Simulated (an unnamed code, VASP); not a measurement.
# Cross-check of Cu2O (Cuprite) between VASP and the unnamed code, part 2 of 3

One calculation is typed for both programs; each brings its own data sets. How far apart do they land? The cell is taken from a series of runs on this material, whose earlier steps may have relaxed, scaled, displaced or heated it; both programs get it as it stands.

VASP 6.6.1 and the unnamed code.

So far: Starting point; VASP: zone-centre phonons, LDA.

### Step 2. VASP: zone-centre phonons, LDA (continued)

Level of this step: LDA, no spin polarisation; plane waves and PAW (O, Cu) (VASP).

OUTCAR, selected parts (step 2):

```text
ion  position               nearest neighbor table
   1  0.000  0.000  0.000-   3 1.84   4 1.84   5 1.84   6 1.84
   2  0.500  0.500  0.500-   3 1.84   4 1.84   5 1.84   6 1.84
   3  0.250  0.250  0.250-   1 1.84   2 1.84
   4  0.250  0.750  0.750-   1 1.84   2 1.84
   5  0.750  0.750  0.250-   1 1.84   2 1.84
   6  0.750  0.250  0.750-   1 1.84   2 1.84

  LATTYP: Found a simple cubic cell.
 ALAT       =     4.2464784584

 Subroutine GETGRP returns: Found 48 space group operations
 (whereof 24 operations were pure point group operations)

The static configuration has the point symmetry T_d .
 The point group associated with its full space group is O_h .

 Found     35 irreducible k-points:

   k-points           NKPTS =     35   k-points in BZ     NKDIM =     35   number of bands    NBANDS=     34

   dimension x,y,z NGX =    36 NGY =   36 NGZ =   36
   dimension x,y,z NGXF=    72 NGYF=   72 NGZF=   72

   ENCUT  =  600.0 eV  44.10 Ry    6.64 a.u.   8.48  8.48  8.48*2*pi/ulx,y,z

   NELECT =      56.0000    total number of electrons

 k-points in reciprocal lattice and weights: Automatic mesh
   0.00000000  0.00000000  0.00000000       0.002
   0.12500000  0.00000000  0.00000000       0.012
   0.25000000  0.00000000  0.00000000       0.012
   0.37500000  0.00000000  0.00000000       0.012
   0.50000000  0.00000000  0.00000000       0.006
   0.12500000  0.12500000  0.00000000       0.023
   0.25000000  0.12500000  0.00000000       0.047
   0.37500000  0.12500000  0.00000000       0.047
   0.50000000  0.12500000  0.00000000       0.023
[...]
0.50000000  0.50000000  0.37500000       0.012
   0.50000000  0.50000000  0.50000000       0.002

 average (electrostatic) potential at core
       1 -73.0680       2 -73.0680       3 -66.9379       4 -66.9379       5 -66.9379
       6 -66.9379

  Total       -3.0679802     -3.0679802     -3.0679802      0.0000000      0.0000000      0.0000000
  in kB      -64.1913278    -64.1913278    -64.1913278      0.0000000      0.0000000      0.0000000
  external PRESSURE =     -64.1913278 kB  Pullay stress =       0.0000000 kB

  energy-cutoff  :      600.00
  volume of cell :       76.57
[...]
2    -0.38097     0.82950    -0.38097
    3     0.38097    -0.38097     0.82950

 Eigenvectors and eigenvalues of the dynamical matrix
 ----------------------------------------------------

   1 f  =   19.046697 THz   119.673925 2PiTHz  635.329413 cm-1    78.770773 meV
             X         Y         Z           dx          dy          dz
      0.000000  0.000000  0.000000     0.489793    0.004939   -0.385761
      2.123239  2.123239  2.123239     0.489793    0.004939   -0.385761
      1.061620  1.061620  1.061620    -0.046181   -0.022105   -0.002705
      1.061620  3.184859  3.184859    -0.198970    0.174404    0.193804
      3.184859  3.184859  1.061620    -0.200952   -0.176876    0.195786
      3.184859  1.061620  3.184859    -0.044200    0.019633   -0.000723

   2 f  =   19.046697 THz   119.673925 2PiTHz  635.329413 cm-1    78.770773 meV
             X         Y         Z           dx          dy          dz
      0.000000  0.000000  0.000000    -0.324158    0.343303   -0.407183
      2.123239  2.123239  2.123239    -0.324158    0.343303   -0.407183
      1.061620  1.061620  1.061620     0.093939    0.060795    0.098061
      1.061620  3.184859  3.184859     0.068309   -0.069260   -0.031994
      3.184859  3.184859  1.061620    -0.069427   -0.102570    0.105742
      3.184859  1.061620  3.184859     0.231675   -0.232625    0.235797

   3 f  =   19.046697 THz   119.673925 2PiTHz  635.329413 cm-1    78.770773 meV
             X         Y         Z           dx          dy          dz
      0.000000  0.000000  0.000000     0.209182    0.520435    0.272257
      2.123239  2.123239  2.123239     0.209182    0.520435    0.272257
      1.061620  1.061620  1.061620    -0.211367   -0.226823   -0.214499
      1.061620  3.184859  3.184859     0.106668   -0.142897   -0.130574
      3.184859  3.184859  1.061620    -0.102135   -0.117591    0.078229
      3.184859  1.061620  3.184859    -0.002564   -0.033665   -0.005696

   4 f  =   15.632931 THz    98.224605 2PiTHz  521.458465 cm-1    64.652581 meV
             X         Y         Z           dx          dy          dz
      0.000000  0.000000  0.000000     0.031320   -0.324010    0.627724
      2.123239  2.123239  2.123239    -0.031320    0.324010   -0.627724
      1.061620  1.061620  1.061620     0.000000    0.000000   -0.000000
      1.061620  3.184859  3.184859    -0.000000   -0.000000   -0.000000
      3.184859  3.184859  1.061620     0.000000    0.000000    0.000000
      3.184859  1.061620  3.184859     0.000000   -0.000000    0.000000

   5 f  =   15.632931 THz    98.224605 2PiTHz  521.458465 cm-1    64.652581 meV
             X         Y         Z           dx          dy          dz
      0.000000  0.000000  0.000000    -0.562123   -0.391976   -0.174278
      2.123239  2.123239  2.123239     0.562123    0.391976    0.174278
      1.061620  1.061620  1.061620     0.000000   -0.000000   -0.000000
      1.061620  3.184859  3.184859    -0.000000   -0.000000    0.000000
      3.184859  3.184859  1.061620    -0.000000   -0.000000    0.000000
      3.184859  1.061620  3.184859     0.000000    0.000000   -0.000000

   6 f  =   15.632931 THz    98.224605 2PiTHz  521.458465 cm-1    64.652581 meV
             X         Y         Z           dx          dy          dz
      0.000000  0.000000  0.000000    -0.427828    0.491297    0.274937
      2.123239  2.123239  2.123239     0.427828   -0.491297   -0.274937
      1.061620  1.061620  1.061620     0.000000    0.000000   -0.000000
      1.061620  3.184859  3.184859     0.000000    0.000000   -0.000000
      3.184859  3.184859  1.061620    -0.000000   -0.000000    0.000000
      3.184859  1.061620  3.184859    -0.000000   -0.000000   -0.000000

   7 f  =   10.420583 THz    65.474452 2PiTHz  347.593221 cm-1    43.096047 meV
             X         Y         Z           dx          dy          dz
      0.000000  0.000000  0.000000     0.000000   -0.000000   -0.000000
      2.123239  2.123239  2.123239    -0.000000    0.000000   -0.000000
      1.061620  1.061620  1.061620     0.288675    0.288675    0.288675
      1.061620  3.184859  3.184859     0.288675   -0.288675   -0.288675
      3.184859  3.184859  1.061620    -0.288675   -0.288675    0.288675
      3.184859  1.061620  3.184859    -0.288675    0.288675   -0.288675

   8 f  =    4.637007 THz    29.135174 2PiTHz  154.673901 cm-1    19.177111 meV
             X         Y         Z           dx          dy          dz
      0.000000  0.000000  0.000000    -0.116381   -0.141404    0.150054
      2.123239  2.123239  2.123239    -0.116381   -0.141404    0.150054
      1.061620  1.061620  1.061620     0.040158    0.081144   -0.396252
      1.061620  3.184859  3.184859     0.015995    0.406247   -0.071149
      3.184859  3.184859  1.061620    -0.379008   -0.338022    0.323853
      3.184859  1.061620  3.184859     0.435161   -0.012919   -0.001250

   9 f  =    4.637007 THz    29.135174 2PiTHz  154.673901 cm-1    19.177111 meV
             X         Y         Z           dx          dy          dz
      0.000000  0.000000  0.000000    -0.112626   -0.100731   -0.182277
      2.123239  2.123239  2.123239    -0.112626   -0.100731   -0.182277
      1.061620  1.061620  1.061620    -0.368111   -0.387593   -0.254026
      1.061620  3.184859  3.184859     0.422451   -0.072981    0.060586
      3.184859  3.184859  1.061620     0.141065    0.121583    0.341972
      3.184859  1.061620  3.184859    -0.086725    0.436195    0.027360

  10 f  =    4.637007 THz    29.135174 2PiTHz  154.673901 cm-1    19.177111 meV
             X         Y         Z           dx          dy          dz
      0.000000  0.000000  0.000000     0.172705   -0.160979   -0.017750
      2.123239  2.123239  2.123239     0.172705   -0.160979   -0.017750
      1.061620  1.061620  1.061620    -0.291296    0.255263    0.020660
      1.061620  3.184859  3.184859     0.207969   -0.227175   -0.461778
      3.184859  3.184859  1.061620    -0.241714    0.304846   -0.012096
      3.184859  1.061620  3.184859     0.158386   -0.177593    0.470342

  11 f  =    2.233373 THz    14.032696 2PiTHz   74.497304 cm-1     9.236484 meV
             X         Y         Z           dx          dy          dz
      0.000000  0.000000  0.000000    -0.000000   -0.000000    0.000000
      2.123239  2.123239  2.123239    -0.000000   -0.000000    0.000000
      1.061620  1.061620  1.061620     0.268351   -0.400616    0.132265
      1.061620  3.184859  3.184859     0.268351    0.400616   -0.132265
      3.184859  3.184859  1.061620    -0.268351    0.400616    0.132265
      3.184859  1.061620  3.184859    -0.268351   -0.400616   -0.132265

  12 f  =    2.233373 THz    14.032696 2PiTHz   74.497304 cm-1     9.236484 meV
             X         Y         Z           dx          dy          dz
      0.000000  0.000000  0.000000     0.000000    0.000000    0.000000
      2.123239  2.123239  2.123239     0.000000    0.000000    0.000000
      1.061620  1.061620  1.061620    -0.307660   -0.078569    0.386229
      1.061620  3.184859  3.184859    -0.307660    0.078569   -0.386229
      3.184859  3.184859  1.061620     0.307660    0.078569    0.386229
      3.184859  1.061620  3.184859     0.307660   -0.078569   -0.386229

  13 f  =    1.955947 THz    12.289577 2PiTHz   65.243368 cm-1     8.089143 meV
             X         Y         Z           dx          dy          dz
      0.000000  0.000000  0.000000     0.000000    0.000000    0.000000
      2.123239  2.123239  2.123239     0.000000   -0.000000    0.000000
      1.061620  1.061620  1.061620     0.100376   -0.411885    0.311509
      1.061620  3.184859  3.184859    -0.100376   -0.138575    0.038198
      3.184859  3.184859  1.061620    -0.450084    0.138575   -0.311509
      3.184859  1.061620  3.184859     0.450084    0.411885   -0.038198
    [... 43 further lines ...]
      3.184859  3.184859  1.061620     0.185411   -0.434646   -0.002633
      3.184859  1.061620  3.184859     0.182972   -0.433606   -0.003672

 MACROSCOPIC STATIC DIELECTRIC TENSOR IONIC CONTRIBUTION
 ------------------------------------------------------
           0.869990     0.000000     0.000000
           0.000000     0.869990    -0.000000
           0.000000    -0.000000     0.869990
 ------------------------------------------------------

 ELASTIC MODULI CONTR FROM IONIC RELAXATION (kBar)
 Direction    XX          YY          ZZ          XY          YZ          ZX
 --------------------------------------------------------------------------------
 XX          -0.0000      0.0000      0.0000      0.0000     -0.0000     -0.0000
 YY           0.0000     -0.0000      0.0000      0.0000      0.0000     -0.0000
 ZZ           0.0000      0.0000     -0.0000      0.0000      0.0000     -0.0000
 XY           0.0000      0.0000      0.0000   -587.2624     -0.0000      0.0000
 YZ          -0.0000      0.0000      0.0000     -0.0000   -587.2624     -0.0000
 ZX          -0.0000     -0.0000     -0.0000      0.0000     -0.0000   -587.2624
 --------------------------------------------------------------------------------

 PIEZOELECTRIC TENSOR IONIC CONTR  for field in x, y, z        (C/m^2)
          XX          YY          ZZ          XY          YZ          ZX
  --------------------------------------------------------------------------------
  x    -0.00000     0.00000     0.00000     0.00000    -0.00000    -0.00000
  y     0.00000    -0.00000     0.00000     0.00000    -0.00000    -0.00000
  z    -0.00000    -0.00000     0.00000    -0.00000     0.00000    -0.00000
```

This run has no spin polarisation, so a moment on Cu, if there is one, isn't seen.

[end of part 2 of 3]

[Lines on the potential files, build, host, timing and source positions are cut from VASP's logs without a mark.]

[Logs are printed without paths, hosts, clocks, repeated set-up lines and the standing remarks that a program may print on its own settings, such as how far it seeks lower states.]

[Hosts, paths, dates, database ids (printed as entryN), source tags and the programs' standing remarks are cut or masked in the printed files.]

[VASP runs that did not converge can be left out without a line of their own.]
